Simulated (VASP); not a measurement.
# Mg on the Ga site in a supercell of GaN, part 2 of 2

How easily does Mg on the Ga site form in GaN? The host is relaxed first, then a supercell is run with and without the defect. The start is a cell from a database of measured crystal structures.

VASP 6.6.1, plane waves and PAW; the level of theory is named at each step.

So far. Step 7 (Relaxing the atoms): The run ended after 4 ionic steps, 0.020 eV below its first step, once the forces on the free atoms met EDIFFG = -0.03. Step 7 (Relaxing the atoms): Energy at zero smearing: -17.03300 eV.

The database entry behind the starting cell differs from later determinations by our own check (about 0.3 % short, ideal inner coordinate), so it need not match the best structure at ambient conditions.

### Step 8. Relaxing the defect, spin collinear, charge 0

This step: PBEsol, spin-polarised, with small moments to start from; plane waves and PAW (Mg, Ga, N) (VASP 6.6.1).

System of this step: MgGa63N64. The cell holds 128 atoms: 1 Mg, 63 Ga and 64 N. Its edges and angles: a = 12.865 Å, b = 12.865 Å, c = 10.481 Å, α = 90.0°, β = 90.0°, γ = 120.0°. It derives from GaN. Nearest the centre at fractional (0.167, 0.083, 0.250): Mg1 at 0.02 Å, N65 at 1.96 Å, N105 at 1.97 Å, N103 at 1.98 Å, N97 at 2.00 Å, Ga40 at 3.17 Å, Ga33 at 3.17 Å, Ga31 at 3.18 Å.

Atoms within 3.3 Å of the defect's centre start slightly displaced, with symmetry off, so that a distortion can develop. The atoms relax at the host's fixed cell.

File INCAR:

```
SYSTEM = MgGa63N64
PREC = Normal
ENCUT = 400
EDIFF = 1E-05
NELM = 120
ISMEAR = 0
SIGMA = 0.05
LREAL = Auto
ALGO = Fast
GGA = PS
NBANDS = 352
ISPIN = 2
MAGMOM = 0.6 0 0 0 0 0 0 0 0 0 0 0 0 0 0 0 0 0 0 0 0 0 0 0 0 0 0 0 0 0 0 0 0 0 0 0 0 0 0 0 0 0 0 0 0 0 0 0 0 0 0 0 0 0 0 0 0 0 0 0 0 0 0 0 0.6 0 0 0 0 0 0 0 0 0 0 0 0 0 0 0 0 0 0 0 0 0 0 0 0 0 0 0 0 0 0 0 0 0 0 0 0 0 0.6 0 0.6 0 0 0 0 0 0 0 0 0 0 0 0 0 0 0 0 0 0 0 0 0 0 0
LORBIT = 11
LWAVE = True
LCHARG = .TRUE.
NCORE = 4
LASPH = .TRUE.
IBRION = 2
NSW = 50
ISIF = 2
EDIFFG = -0.03
POTIM = 0.4
MAXMIX = 40
ISYM = 0
```

File POSCAR:

```
MgGa63N64
1.0
   12.8645120352      0.0000000000      0.0000000000
   -6.4322560176     11.1409942296      0.0000000000
    0.0000000000      0.0000000000     10.4812921330
Mg Ga N
1 63 64
Direct
    0.1667820100      0.0829776100      0.2514694000
    0.1666666700      0.0833333300      0.7496363600
    0.1709827200      0.3358835900      0.2476221000
[... 3 atom lines left out ...]
    0.1690302100      0.8361405700      0.2492684600
[... 1 atom line left out ...]
    0.4189001300      0.0835864900      0.2475082800
[... 1 atom line left out ...]
    0.4140306100      0.3327700700      0.2491806200
[... 13 atom lines left out ...]
    0.9181759600      0.0816694600      0.2548514000
[... 5 atom lines left out ...]
    0.9181162300      0.8375728300      0.2483976200
[... 1 atom line left out ...]
    0.0829204600      0.1650899800      0.4957974600
    0.0807417900      0.1680202700      0.0024691600
[... 4 atom lines left out ...]
    0.0839310900      0.9146245600      0.5037035500
    0.0861625700      0.9189386300      0.0029704800
    0.3363064400      0.1689395700      0.4998527300
    0.3298242800      0.1663030200      0.9974338200
    0.3333333300      0.4166666700      0.4996363600
    0.3333333300      0.4166666700      0.9996363600
[... 2 atom lines left out ...]
    0.3333333300      0.9166666700      0.4996363600
    0.3333333300      0.9166666700      0.9996363600
[... 14 atom lines left out ...]
    0.8333333300      0.9166666700      0.4996363600
    0.8333333300      0.9166666700      0.9996363600
    0.1691330200      0.0831970700      0.4370532700
    0.1687717900      0.0798794700      0.9361873500
    0.1666666700      0.3333333300      0.4378636400
    0.1666666700      0.3333333300      0.9378636400
[... 2 atom lines left out ...]
    0.1666666700      0.8333333300      0.4378636400
    0.1666666700      0.8333333300      0.9378636400
    0.4166666700      0.0833333300      0.4378636400
    0.4166666700      0.0833333300      0.9378636400
    0.4166666700      0.3333333300      0.4378636400
    0.4166666700      0.3333333300      0.9378636400
[... 12 atom lines left out ...]
    0.9166666700      0.0833333300      0.4378636400
    0.9166666700      0.0833333300      0.9378636400
[... 4 atom lines left out ...]
    0.9166666700      0.8333333300      0.4378636400
    0.9166666700      0.8333333300      0.9378636400
    0.0828262000      0.1686385800      0.1845133000
    0.0833333300      0.1666666700      0.6878636400
[... 2 atom lines left out ...]
    0.0833333300      0.6666666700      0.1878636400
[... 1 atom line left out ...]
    0.0821414300      0.9149686700      0.1880221100
    0.0833333300      0.9166666700      0.6878636400
    0.3347128700      0.1636901800      0.1908121900
    0.3333333300      0.1666666700      0.6878636400
    0.3333333300      0.4166666700      0.1878636400
[... 3 atom lines left out ...]
    0.3333333300      0.9166666700      0.1878636400
[... 1 atom line left out ...]
    0.5833333300      0.1666666700      0.1878636400
[... 11 atom lines left out ...]
    0.8333333300      0.6666666700      0.1878636400
[... 1 atom line left out ...]
    0.8333333300      0.9166666700      0.1878636400
    0.8333333300      0.9166666700      0.6878636400
```

File KPOINTS:

```
Automatic mesh
0
Gamma
1 1 1
0 0 0
```

PAW data sets: Mg, Ga and N (PBE family, release 64).

Started as:

```
mpirun -np 16 vasp_gam
```

Run time: 5.3 min. Hardware: 16 MPI ranks of AMD EPYC 9R45, shared host; peak memory 3.8 GiB.

The steps of the relaxation:

```
step  energy less that of the first step (eV)  largest force (eV/Å)
   1                                   0.0000                1.7428
   2                                  -0.5075                0.4809
   3                                  -0.5119                0.4503
   4                                  -0.5556                0.1757
   5                                  -0.5564                0.1831
   6                                  -0.5704                0.1081
   7                                  -0.5719                0.1237
   8                                  -0.5771                0.0806
   9                                  -0.5771                0.0877
  10                                  -0.5786                0.0733
  11                                  -0.5786                0.0684
  12                                  -0.5795                0.0490
  13                                  -0.5795                0.0492
  14                                  -0.5799                0.0575
  15                                  -0.5800                0.0552
  16                                  -0.5802                0.0398
  17                                  -0.5802                0.0370
  18                                  -0.5803                0.0585
  19                                  -0.5803                0.0303
  20                                  -0.5805                0.0358
  21                                  -0.5805                0.0348
  22                                  -0.5805                0.0274
```

The atoms that moved most (Å):

```
atom      dx      dy      dz  length
N105   0.028   0.070  -0.054   0.092
 N65  -0.030   0.001   0.073   0.079
Ga25  -0.024   0.031  -0.058   0.071
 N66  -0.048   0.038   0.023   0.066
Ga42   0.053   0.009   0.037   0.065
 Ga3  -0.046  -0.038   0.017   0.062
N103   0.006  -0.054  -0.024   0.059
Ga39  -0.018   0.039  -0.035   0.055
```

This step gave:

```
electronic cycles                                 : 103
electrons                                         : 511
free energy (TOTEN)                               : -831.8241 eV
energy at zero smearing                           : -831.7995 eV
Fermi energy                                      : 2.702 eV
moment of the cell, from the last line of the log : 0 μB
```

The spin moment in the PAW sphere vanishes on all atoms.

Valence density in the ac plane at fractional y = 0.083, through the centre, with atoms of Mg and Ga and N within 0.45 Å of it. It is the smooth field of the valence electrons, not physical close to the nuclei.

Ten even steps from '0' (0.0 e/Å³) to '9' (3.5 e/Å³), each cell a mean:
```
1000136974100001378731000024886210001258852
0000137984100001489831000015997210001269952
0000013442000000234310000012443100000134421
0000001110000000011100000001111000000011110
0000000000000000000000000000000000000000000
0000000000000000000000000000000000000000000
1111100000011110000000111100000001111000000
0111000000001110000000111100000001110000000
0000000000000000000000000000000000000000000
0000000000000000000000000000000000000000000
0000000000000000000000000000000000000000000
0000013432100000123210000011232100000123321
1000136984100001378631000014786210001258852
0000137984100001489731000015896210001269952
0000013432000000245310000012453100000134421
0000000100000000011100000001111000000011110
0000000000000000000000000000000000000000000
0000000000000000000000000000000000000000000
1110000000001110000000111100000001111000000
0110000000001110000000111100000001110000000
0000000000000000000000000000000000000000000
0000000000000000000000000000000000000000000
0000000000000000000000000000000000000000000
0000012221000000122210000011221100000112211
```
Columns run along a (12.9 Å), rows up along c (10.5 Å). Atoms in or near the plane, at fractional coordinates: Mg at (0.17, 0.25), Ga at (0.17, 0.75), Ga at (0.42, 0.25), Ga at (0.42, 0.75), Ga at (0.67, 0.25), Ga at (0.67, 0.75), Ga at (0.92, 0.25), Ga at (0.92, 0.75), N at (0.17, 0.44), N at (0.17, 0.94), N at (0.42, 0.44), N at (0.42, 0.94), N at (0.67, 0.44), N at (0.67, 0.94) and more.

The run ended after 22 ionic steps, 0.581 eV below its first step, once the forces on the free atoms met EDIFFG = -0.03.

The 4 first neighbours (N) lie 1.97 Å from the site in the perfect crystal and 2.04 Å on average after the relaxation (+3.7 %).

Levels at the Fermi energy are partly filled: the carrier is shared among close levels or spread over a band.

### Step 9. The defect cell, charge -1

This step: PBEsol; plane waves and PAW (Mg, Ga, N) (VASP 6.6.1).

This cell carries charge -1, set by NELECT and balanced by a uniform background.

File INCAR:

```
SYSTEM = MgGa63N64
PREC = Normal
ENCUT = 400
EDIFF = 1E-05
NELM = 120
ISMEAR = 0
SIGMA = 0.05
LREAL = Auto
ALGO = Fast
GGA = PS
NELECT = 512
NBANDS = 352
LORBIT = 11
LWAVE = True
LCHARG = .FALSE.
NCORE = 4
LASPH = .TRUE.
IBRION = 2
NSW = 50
ISIF = 2
EDIFFG = -0.03
POTIM = 0.4
MAXMIX = 40
ISYM = 0
```

File POSCAR:

```
MgGa63N64
1.0
   12.8645120352      0.0000000000      0.0000000000
   -6.4322560176     11.1409942296      0.0000000000
    0.0000000000      0.0000000000     10.4812921330
Mg Ga N
1 63 64
Direct
    0.1685787800      0.0855457500      0.2505821500
    0.1666666700      0.0833333300      0.7496363600
    0.1661969000      0.3348981400      0.2506798500
[... 3 atom lines left out ...]
    0.1644969800      0.8326407800      0.2496596600
[... 1 atom line left out ...]
    0.4078009200      0.0782466800      0.2491361200
[... 1 atom line left out ...]
    0.4201082600      0.3303389300      0.2485555600
[... 13 atom lines left out ...]
    0.9157886500      0.0853589400      0.2503617900
[... 5 atom lines left out ...]
    0.9190553900      0.8340239900      0.2493649400
[... 1 atom line left out ...]
    0.0830544200      0.1667555300      0.4955566700
    0.0832325800      0.1649129200      0.0021048900
[... 4 atom lines left out ...]
    0.0834309700      0.9167036900      0.4975910600
    0.0830363900      0.9138827100      0.0015423000
    0.3348343500      0.1625610600      0.4925774100
    0.3382023300      0.1735275400      0.9967714700
    0.3333333300      0.4166666700      0.4996363600
    0.3333333300      0.4166666700      0.9996363600
[... 2 atom lines left out ...]
    0.3333333300      0.9166666700      0.4996363600
    0.3333333300      0.9166666700      0.9996363600
[... 14 atom lines left out ...]
    0.8333333300      0.9166666700      0.4996363600
    0.8333333300      0.9166666700      0.9996363600
    0.1652599900      0.0760325000      0.4379830000
    0.1643887300      0.0863213200      0.9383448000
    0.1666666700      0.3333333300      0.4378636400
    0.1666666700      0.3333333300      0.9378636400
[... 2 atom lines left out ...]
    0.1666666700      0.8333333300      0.4378636400
    0.1666666700      0.8333333300      0.9378636400
    0.4166666700      0.0833333300      0.4378636400
    0.4166666700      0.0833333300      0.9378636400
    0.4166666700      0.3333333300      0.4378636400
    0.4166666700      0.3333333300      0.9378636400
[... 12 atom lines left out ...]
    0.9166666700      0.0833333300      0.4378636400
    0.9166666700      0.0833333300      0.9378636400
[... 4 atom lines left out ...]
    0.9166666700      0.8333333300      0.4378636400
    0.9166666700      0.8333333300      0.9378636400
    0.0797832100      0.1660591600      0.1853579700
    0.0833333300      0.1666666700      0.6878636400
[... 2 atom lines left out ...]
    0.0833333300      0.6666666700      0.1878636400
[... 1 atom line left out ...]
    0.0866890500      0.9166672100      0.1887907500
    0.0833333300      0.9166666700      0.6878636400
    0.3307695800      0.1644900400      0.1868153000
    0.3333333300      0.1666666700      0.6878636400
    0.3333333300      0.4166666700      0.1878636400
[... 3 atom lines left out ...]
    0.3333333300      0.9166666700      0.1878636400
[... 1 atom line left out ...]
    0.5833333300      0.1666666700      0.1878636400
[... 11 atom lines left out ...]
    0.8333333300      0.6666666700      0.1878636400
[... 1 atom line left out ...]
    0.8333333300      0.9166666700      0.1878636400
    0.8333333300      0.9166666700      0.6878636400
```

KPOINTS is that of step 8.

Started as:

```
mpirun -np 16 vasp_gam
```

The job ended after 2.8 min (16 MPI ranks; peak memory 3.2 GiB).

The steps of the relaxation:

```
step  energy less that of the first step (eV)  largest force (eV/Å)
   1                                   0.0000                2.1626
   2                                  -0.6062                0.7490
   3                                  -0.6455                0.7199
   4                                  -0.7206                0.2213
   5                                  -0.7209                0.2386
   6                                  -0.7436                0.1630
   7                                  -0.7466                0.1320
   8                                  -0.7543                0.0910
   9                                  -0.7545                0.0993
  10                                  -0.7576                0.0673
  11                                  -0.7577                0.0736
  12                                  -0.7591                0.0612
  13                                  -0.7591                0.0595
  14                                  -0.7598                0.0456
  15                                  -0.7599                0.0412
  16                                  -0.7602                0.0495
  17                                  -0.7603                0.0470
  18                                  -0.7604                0.0442
  19                                  -0.7605                0.0276
```

The atoms that moved most (Å):

```
atom      dx      dy      dz  length
 N65  -0.029   0.080   0.061   0.104
Ga41  -0.060   0.034   0.075   0.102
 Ga9   0.072   0.068  -0.004   0.099
N105   0.078   0.057  -0.012   0.097
N103  -0.044  -0.070  -0.031   0.089
Ga42  -0.012  -0.072   0.045   0.086
Ga11  -0.055   0.019   0.002   0.058
 N66   0.047  -0.033  -0.001   0.058
```

Numbers from this step:

```yaml
electronic_cycles: 108
electrons: 512
free_energy_toten: -829.0864 eV
fermi_energy: 3.018 eV
```

The run ended after 19 ionic steps, 0.760 eV below its first step, once the forces on the free atoms met EDIFFG = -0.03.

The 4 first neighbours (N) lie 1.97 Å from the site in the perfect crystal and 2.04 Å on average after the relaxation (+3.6 %).

### Step 10. Putting the energies together

This step: point defect, PBEsol; plane waves and PAW (VASP 6.6.1).

No new run; the numbers come from the runs before.

Numbers from this step:

```
formation energy of the neutral defect : 1.101 eV
gap of the host                        : 1.730 eV
dielectric constant in the correction  : 10.36
host formation enthalpy                : -0.5917 eV/atom
```

Formation energy by charge state (Ga from its element, Mg from its element; gap 1.73 eV):

```
charge  at valence top (eV)  at conduction bottom (eV)  correction included (eV)
     0                 1.10                       1.10                      0.00
    −1                 1.28                      -0.45                      0.12
```

```
Fermi level (eV)  lowest formation energy (eV)
            0.00                          1.10
            0.16                          1.10
            0.31                          0.96
            0.47                          0.81
            0.63                          0.65
            0.79                          0.49
            0.94                          0.33
            1.10                          0.18
            1.26                          0.02
            1.42                         -0.14
            1.57                         -0.30
            1.73                         -0.45
```

The formation energy is the energy of the relaxed defect cell less that of the perfect cell, with each removed atom booked to its reference and each added atom taken from it. For charge q, q times the Fermi level (the perfect cell's valence-band top plus E_F) and an image-charge term are added.

References, in eV an atom: Mg -1.721 (crystal P6_3/mmc), Ga -3.339 (crystal Cmce) and N -8.517 (N2 molecule). They were run at the supercell's cutoff and functional, without U, and count each element from its own phase.

By charge state:

```
charge  formation energy, Fermi level at the valence-band top (eV)  of which image charge (eV)  shift of the far core potentials (eV)  moment (μB)  largest move from the displaced start (Å)
    -1                                                       1.277                       0.121                                 -0.065      no spin                                       0.10
     0                                                       1.101                       0.000                                 -0.063         0.00                                       0.09
```

The image-charge term is the point-charge Madelung energy over a dielectric constant of 10.36 (electrons and ions), scaled by 1 − (1 − 1/ε)/3. The potential shift aligns the single-particle levels and is not added to the energies; levels within 0.4 eV of an edge, or in cells whose shift exceeds 0.2 eV, are left out, since at this cell size they may be band states; some may be the defect's own.

Levels between neighbouring charges run, above the valence-band top: (0/-1) at 0.18 eV. The gap of the perfect cell on its mesh is 1.73 eV; a level outside it means that one of its two charges is never the lower one for a Fermi level in the gap. Without the image-charge terms (0/-1) would lie at 0.06 eV, next to a band edge, so this level is mostly the correction.

### Step 11. What came out

```
formation energy at charge -1 : 1.277 eV
formation energy at charge 0  : 1.101 eV
gap of the host               : 1.73 eV
host formation enthalpy       : -0.592 eV/atom
```

Mg on the Ga site costs 1.28 eV at charge -1 and 1.10 eV at charge 0 with the Fermi level at the valence-band top, with every exchanged atom at the energy of its element. At charge 0: The 4 first neighbours (N) lie 1.97 Å from the site in the perfect crystal and 2.04 Å on average after the relaxation (+3.7 %). At charge -1: The 4 first neighbours (N) lie 1.97 Å from the site in the perfect crystal and 2.04 Å on average after the relaxation (+3.6 %). With the Fermi level at the valence-band top the lowest of the charge states run is 0, and at the conduction-band bottom -1. Semilocal functionals make the gap too small, so transition levels near the band edges are uncertain. At charge 0 the unpaired carrier holds well under 1 μB and is spread over several levels, so that state is not a localised one at this level and the charge correction does not strictly apply between it and its neighbours. Where a line falls below zero the defect would form of itself and pin the Fermi level, or these elemental references lie outside the host's range of stability. The supercell of 128 atoms is small and sampled at the zone centre alone, so interactions between images remain.

Calculation against experiment:

| quantity | measured | PBEsol |
| --- | --- | --- |
| lattice constant a (Å) | 3.189 | 3.216 (+0.9 %) |
| lattice constant c (Å) | 5.186 | 5.241 (+1.1 %) |
| band gap (direct gap) (eV) | 3.4 | 1.74 (-1.66 eV) |

Measured values from arxiv:1710.05670 (2017) and arxiv:2008.11387 (2020).

Verdict: The lattice constant a is off by +0.9 %: fair agreement. The lattice constant c is off by +1.1 %: fair agreement. The band gap is off by -1.66 eV: a clear miss. Local and semilocal functionals usually give gaps below the measured ones. Zero-point and thermal motion shift the measured gap. The grades are ours: good and fair within 0.7 and 1.5 % for the lattice constant a and 0.8 and 2 % for the lattice constant c. For lattice constants the calculation has a static lattice, without zero-point motion or thermal expansion. As a rule both would widen the computed cell, so the excess over experiment is if anything larger than shown.

[Lines on the potential files, build, host, timing and source positions are cut from VASP's logs without a mark.]

[Logs are printed without paths, hosts, clocks, repeated set-up lines and the standing remarks that a program may print on its own settings, such as how far it seeks lower states.]

[Hosts, paths, dates, database ids (printed as entryN), source tags and the programs' standing remarks are cut or masked in the printed files.]

[Runs that stopped without an error message from VASP are left out.]

[In band tables of VASP the shares of atoms and orbitals are scaled to a sum of 1 inside the atoms' spheres.]
